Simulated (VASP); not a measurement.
# Cs2P3 (Fmmm) in VASP: single point with PBE

Aim: the single point of Cs2P3 with PBE.

Program: VASP 6.6.1. These are calculated values, not measurements. Logs are shortened: lines on timing, memory, paths and dates and some standing lists are left out, and cuts for length are marked.

## 1. The crystal as given

It takes space group Fmmm (No. 69, orthorhombic). Conventional cell: a = 9.470 Å, b = 10.117 Å, c = 15.134 Å, α = 90.00°, β = 90.00°, γ = 90.00°. Cs (site symmetry 222) is surrounded by 8 P at 3.74 to 3.83 Å. Around Cs (site symmetry m2m) lie 10 P at 3.60 to 3.76 Å. Around P (site symmetry m) lie 2 P at 2.15 Å. P (site symmetry mm2) is surrounded by 2 P at 2.15 Å.

The cell comes from a database or a generator and needn't be the stable form of this composition.

## 2. Single point, PBE

Input file INCAR:

```
PREC     = Accurate       # precision mode
ENCUT    = 520            # plane-wave cutoff, eV
EDIFF    = 1E-6           # SCF threshold, eV
ISMEAR   = 0              # smearing method
SIGMA    = 0.1            # smearing width, eV
LREAL    = F              # projectors in reciprocal space
LASPH    = T              # aspherical terms in the spheres
NELM     = 100            # most SCF steps
ALGO     = Fast           # electronic algorithm
ISIF     = 2              # what is computed and relaxed
LWAVE    = F              # write WAVECAR
LCHARG   = T              # write CHGCAR
GGA      = PE             # functional
LELF     = T              # ELF
LVHAR    = T            
NBANDS   = 44             # bands
```

Input file KPOINTS:

```
regular mesh
0
Gamma
  4 4 4
```

Input file POSCAR:

```
Cs2P3
1.0
    0.0000000000      5.0583629600      7.5670533200
    4.7352099400      0.0000000000      7.5670533200
    4.7352099400      5.0583629600      0.0000000000
Cs P
4 6
Direct
    0.7500000000      0.7500000000      0.7500000000
    0.2500000000      0.2500000000      0.2500000000
    0.2860186700      0.7139813300      0.2860186700
    0.7139813300      0.2860186700      0.7139813300
    0.1250512700      0.7330780600      0.8749487400
    0.2669219100      0.8749487400      0.7330780600
    0.8749487400      0.2669219100      0.1250512700
    0.7330780600      0.1250512700      0.2669219100
    0.8574794500      0.8574794500      0.1425205500
    0.1425205500      0.1425205500      0.8574794500
```

Potentials or basis: VASP PAW PBE potentials, release 64 (Cs_sv, P).

On the command line:

```bash
cat potpaw_PBE.64/Cs_sv/POTCAR potpaw_PBE.64/P/POTCAR > POTCAR
mpirun -np 1 vasp_std > vasp.out
```

OUTCAR:

```text
PREC = Accurate
   ENCUT = 520
   EDIFF = 1E-6
   ISMEAR = 0
   LREAL = F
   LASPH = T
   NELM = 100
   ISIF = 2
   GGA = PE

 ion  position               nearest neighbor table
   1  0.750  0.750  0.750-
   2  0.250  0.250  0.250-
   3  0.286  0.714  0.286-
   4  0.714  0.286  0.714-
   5  0.125  0.733  0.875-   6 2.15   9 2.15
   6  0.267  0.875  0.733-   5 2.15  10 2.15
   7  0.875  0.267  0.125-   8 2.15  10 2.15
   8  0.733  0.125  0.267-   7 2.15   9 2.15
   9  0.857  0.857  0.143-   8 2.15   5 2.15
  10  0.143  0.143  0.857-   7 2.15   6 2.15

  LATTYP: Found a face centered orthorhombic cell.
 ALAT       =     9.4704198800
 B/A-ratio  =     1.0682447081
 C/A-ratio  =     1.5980396679

  Lattice vectors:

 A1 = (   0.0000000000,   5.0583629600,   7.5670533200)
 A2 = (   4.7352099400,   0.0000000000,   7.5670533200)
 A3 = (   4.7352099400,   5.0583629600,   0.0000000000)

Analysis of symmetry for initial positions (statically):
=====================================================================
 Subroutine PRICEL returns:
 Original cell was already a primitive cell.

 Routine SETGRP: Setting up the symmetry group for a
 face centered orthorhombic supercell.

 Subroutine GETGRP returns: Found  8 space group operations
 (whereof  8 operations were pure point group operations)
 out of a pool of  8 trial point group operations.

The static configuration has the point symmetry D_2h.

Analysis of symmetry for dynamics (positions and initial velocities):
=====================================================================
 Subroutine PRICEL returns:
 Original cell was already a primitive cell.

 Routine SETGRP: Setting up the symmetry group for a
 face centered orthorhombic supercell.

 Subroutine GETGRP returns: Found  8 space group operations
 (whereof  8 operations were pure point group operations)
 out of a pool of  8 trial point group operations.

The dynamic configuration has the point symmetry D_2h.

 Subroutine INISYM returns: Found  8 space group operations
 (whereof  8 operations are pure point group operations),
 and found     1 'primitive' translations

----------------------------------------------------------------------------------------

                                     Primitive cell

  volume of cell :     362.4983

  direct lattice vectors                    reciprocal lattice vectors
     0.000000000  5.058362960  7.567053320    -0.105591939  0.098846209  0.066075919
[... 105 lines left out ...]
   PSTRESS=    0.0 pullay stress
   NELECT =      66.0000    total number of electrons
   NUPDOWN=      -1.0000    fix difference up-down
   EMIN   =  10.00;   EMAX   =-10.00  energy-range for DOS
   EFERMI =   0.00;   METHOD = LEGACY
   ISMEAR =     0;   SIGMA  =   0.10  broadening in eV -4-tet -1-fermi 0-gaus
   EFERMI_NEDOS =   21; number of points for ismear=-14 and -15
   IALGO  =     68    algorithm
   IMIX   =      4    mixing-type and parameters
     AMIX     =   0.40;   BMIX     =  1.00
     AMIX_MAG =   1.60;   BMIX_MAG =  1.00
  volume/ion in A,a.u.               =      36.25       244.63
  Fermi-wavevector in a.u.,A,eV,Ry     =   0.927871  1.753421 11.713855  0.860944
  Thomas-Fermi vector in A             =   2.053987
   LORBIT       =      0    0 simple, 1 ext, 2 COOP (PROOUT), +10 PAW based schemes
   GGA     = PE    functional components
   LHFCALC =     F    Hartree Fock is set to
   AEXX    =    0.0000 exact exchange contribution
   IVDW    =     0    specifies the selected vdW correction
   LEPSILON=     F    determine dielectric tensor
   LRPA    =     F    only Hartree local field effects (RPA)
 non-spin polarized calculation
 RMM-DIIS sequential band-by-band and
 Gauss-broadening in eV      SIGMA  =   0.10
  energy-cutoff  :      520.00
  volume of cell :      362.50
 maximum number of plane-waves:      9806
 NGX is ok and might be reduce to    70
   NGX = 33   NGY = 33   NGZ = 25

 number of electron      66.0000000 magnetization

 Free energy of the ion-electron system (eV)
  ---------------------------------------------------
  ext. energy  EPLUGINS =         0.00000000
  ---------------------------------------------------
  free energy    TOTEN  =       -40.62089837 eV

  energy without entropy =      -40.62089837  energy(sigma->0) =      -40.62089837

 E-fermi :   3.2056     XC(G=0):  -7.8348

 val. band max:        2.7639106872   @ k =   0.5000   0.0000   0.5000
 cond. band min:       3.6304703027   @ k =   0.5000   0.0000   0.5000
 fundamental gap:      0.8665596156
 Fermi energy:         3.2055650427

 k-point     1 :       0.0000    0.0000    0.0000
  band No.  band energies     occupation
      1     -19.7929      2.00000
      2     -19.7687      2.00000
      3     -19.4494      2.00000
      4     -19.4131      2.00000
      5     -10.5792      2.00000
      6      -9.3857      2.00000
[... 835 lines left out ...]
     43       6.3336      0.00000
     44       6.6508      0.00000

------------------------ aborting loop because EDIFF is reached ----------------------------------------

  FORCE on cell =-STRESS in cart. coord.  units (eV):
  Direction    XX          YY          ZZ          XY          YZ          ZX
  --------------------------------------------------------------------------------------
  -------------------------------------------------------------------------------------
  Total        2.2384521      0.3607437      2.3157107      0.0000000      0.0000000      0.0000000
  in kB        9.8935551      1.5944221     10.2350238      0.0000000      0.0000000      0.0000000
  external PRESSURE =       7.2410003 kB  Pullay stress =       0.0000000 kB

 VOLUME and BASIS-vectors are now :
 -----------------------------------------------------------------------------
  energy-cutoff  :      520.00
  volume of cell :      362.50
      direct lattice vectors                 reciprocal lattice vectors
     0.000000000  5.058362960  7.567053320    -0.105591939  0.098846209  0.066075919
     4.735209940  0.000000000  7.567053320     0.105591939 -0.098846209  0.066075919
     4.735209940  5.058362960  0.000000000     0.105591939  0.098846209 -0.066075919

 POSITION                                       TOTAL-FORCE (eV/Angst)
 -----------------------------------------------------------------------------------
      7.10281      7.58754     11.35058         0.000000      0.000000     -0.000000
      2.36760      2.52918      3.78353        -0.000000      0.000000     -0.000000
      4.73521      2.89357      7.56705         0.000000     -0.076459     -0.000000
      4.73521      7.22315      7.56705         0.000000      0.076459     -0.000000
      7.61434      5.05836      6.49351        -0.193355      0.000000     -0.107736
      7.61434      5.05836      8.64060        -0.193355      0.000000      0.107736
      1.85608      5.05836      8.64060         0.193355      0.000000      0.107736
      1.85608      5.05836      6.49351         0.193355      0.000000     -0.107736
      4.73521      5.05836     12.97719         0.000000      0.000000     -0.249780
      4.73521      5.05836      2.15692         0.000000      0.000000      0.249780
 -----------------------------------------------------------------------------------
    total drift:                                0.000046      0.000061      0.000065

  FREE ENERGIE OF THE ION-ELECTRON SYSTEM (eV)
  ---------------------------------------------------
  free  energy   TOTEN  =       -40.6208983686 eV

  energy  without entropy=      -40.6208983686  energy(sigma->0) =      -40.62089837
```

OSZICAR:

```text
N       E                     dE             d eps       ncg     rms          rms(c)
DAV:   1     0.409868352077E+03    0.40987E+03   -0.26254E+04  1584   0.124E+03
DAV:   2     0.863656384317E-01   -0.40978E+03   -0.39625E+03  2028   0.211E+02
DAV:   3    -0.420684945572E+02   -0.42155E+02   -0.41918E+02  1992   0.728E+01
DAV:   4    -0.428573849755E+02   -0.78889E+00   -0.78693E+00  1912   0.121E+01
DAV:   5    -0.428717059485E+02   -0.14321E-01   -0.14313E-01  1952   0.157E+00    0.121E+01
RMM:   6    -0.409991389792E+02    0.18726E+01   -0.24999E+00  1814   0.326E+00    0.716E+00
RMM:   7    -0.406528437016E+02    0.34630E+00   -0.50804E+00  2114   0.415E+00    0.180E+00
RMM:   8    -0.406339531469E+02    0.18891E-01   -0.75701E-01  1782   0.215E+00    0.745E-01
RMM:   9    -0.406176639353E+02    0.16289E-01   -0.65527E-02  1899   0.896E-01    0.273E-01
RMM:  10    -0.406190895932E+02   -0.14257E-02   -0.32634E-02  1931   0.442E-01    0.148E-01
RMM:  11    -0.406205106308E+02   -0.14210E-02   -0.45215E-03  1897   0.227E-01    0.571E-02
RMM:  12    -0.406208182102E+02   -0.30758E-03   -0.11590E-03  1981   0.109E-01    0.372E-02
RMM:  13    -0.406209077768E+02   -0.89567E-04   -0.41481E-04  2015   0.625E-02    0.334E-02
RMM:  14    -0.406209004339E+02    0.73429E-05   -0.76815E-05  1888   0.266E-02    0.186E-02
RMM:  15    -0.406208977400E+02    0.26939E-05   -0.32121E-05  1837   0.155E-02    0.468E-03
RMM:  16    -0.406208983686E+02   -0.62858E-06   -0.65945E-06  1632   0.732E-03
   1 F= -.40620898E+02 E0= -.40620898E+02  d E =-.156927E-10
```

Run time: 13 min. Hardware: 1 thread of Intel Xeon Platinum 8259CL at 2.50GHz (Skylake/Cascade Lake), shared host; peak memory 0.67 GiB.

What came out:

```yaml
Free_energy: -40.6209 eV
Pressure: 0.7 GPa
Largest_force: 0.250 eV/Å
Band_gap_on_the_k_mesh: 0.87 eV, direct
```

Forces in eV/Å, atoms in the order of the input:
```
Cs   0.000  0.000  0.000
Cs   0.000  0.000  0.000
Cs   0.000 -0.076  0.000
Cs   0.000  0.076  0.000
P   -0.193  0.000 -0.108
P   -0.193  0.000  0.108
P    0.193  0.000  0.108
P    0.193  0.000 -0.108
P    0.000  0.000 -0.250
P    0.000  0.000  0.250
```

Stress tensor (GPa, compression positive):
```
0.99 0.00 0.00
0.00 0.16 0.00
0.00 0.00 1.02
```

Caveat: spin-orbit coupling is left out, which moves the levels of the heavy elements.
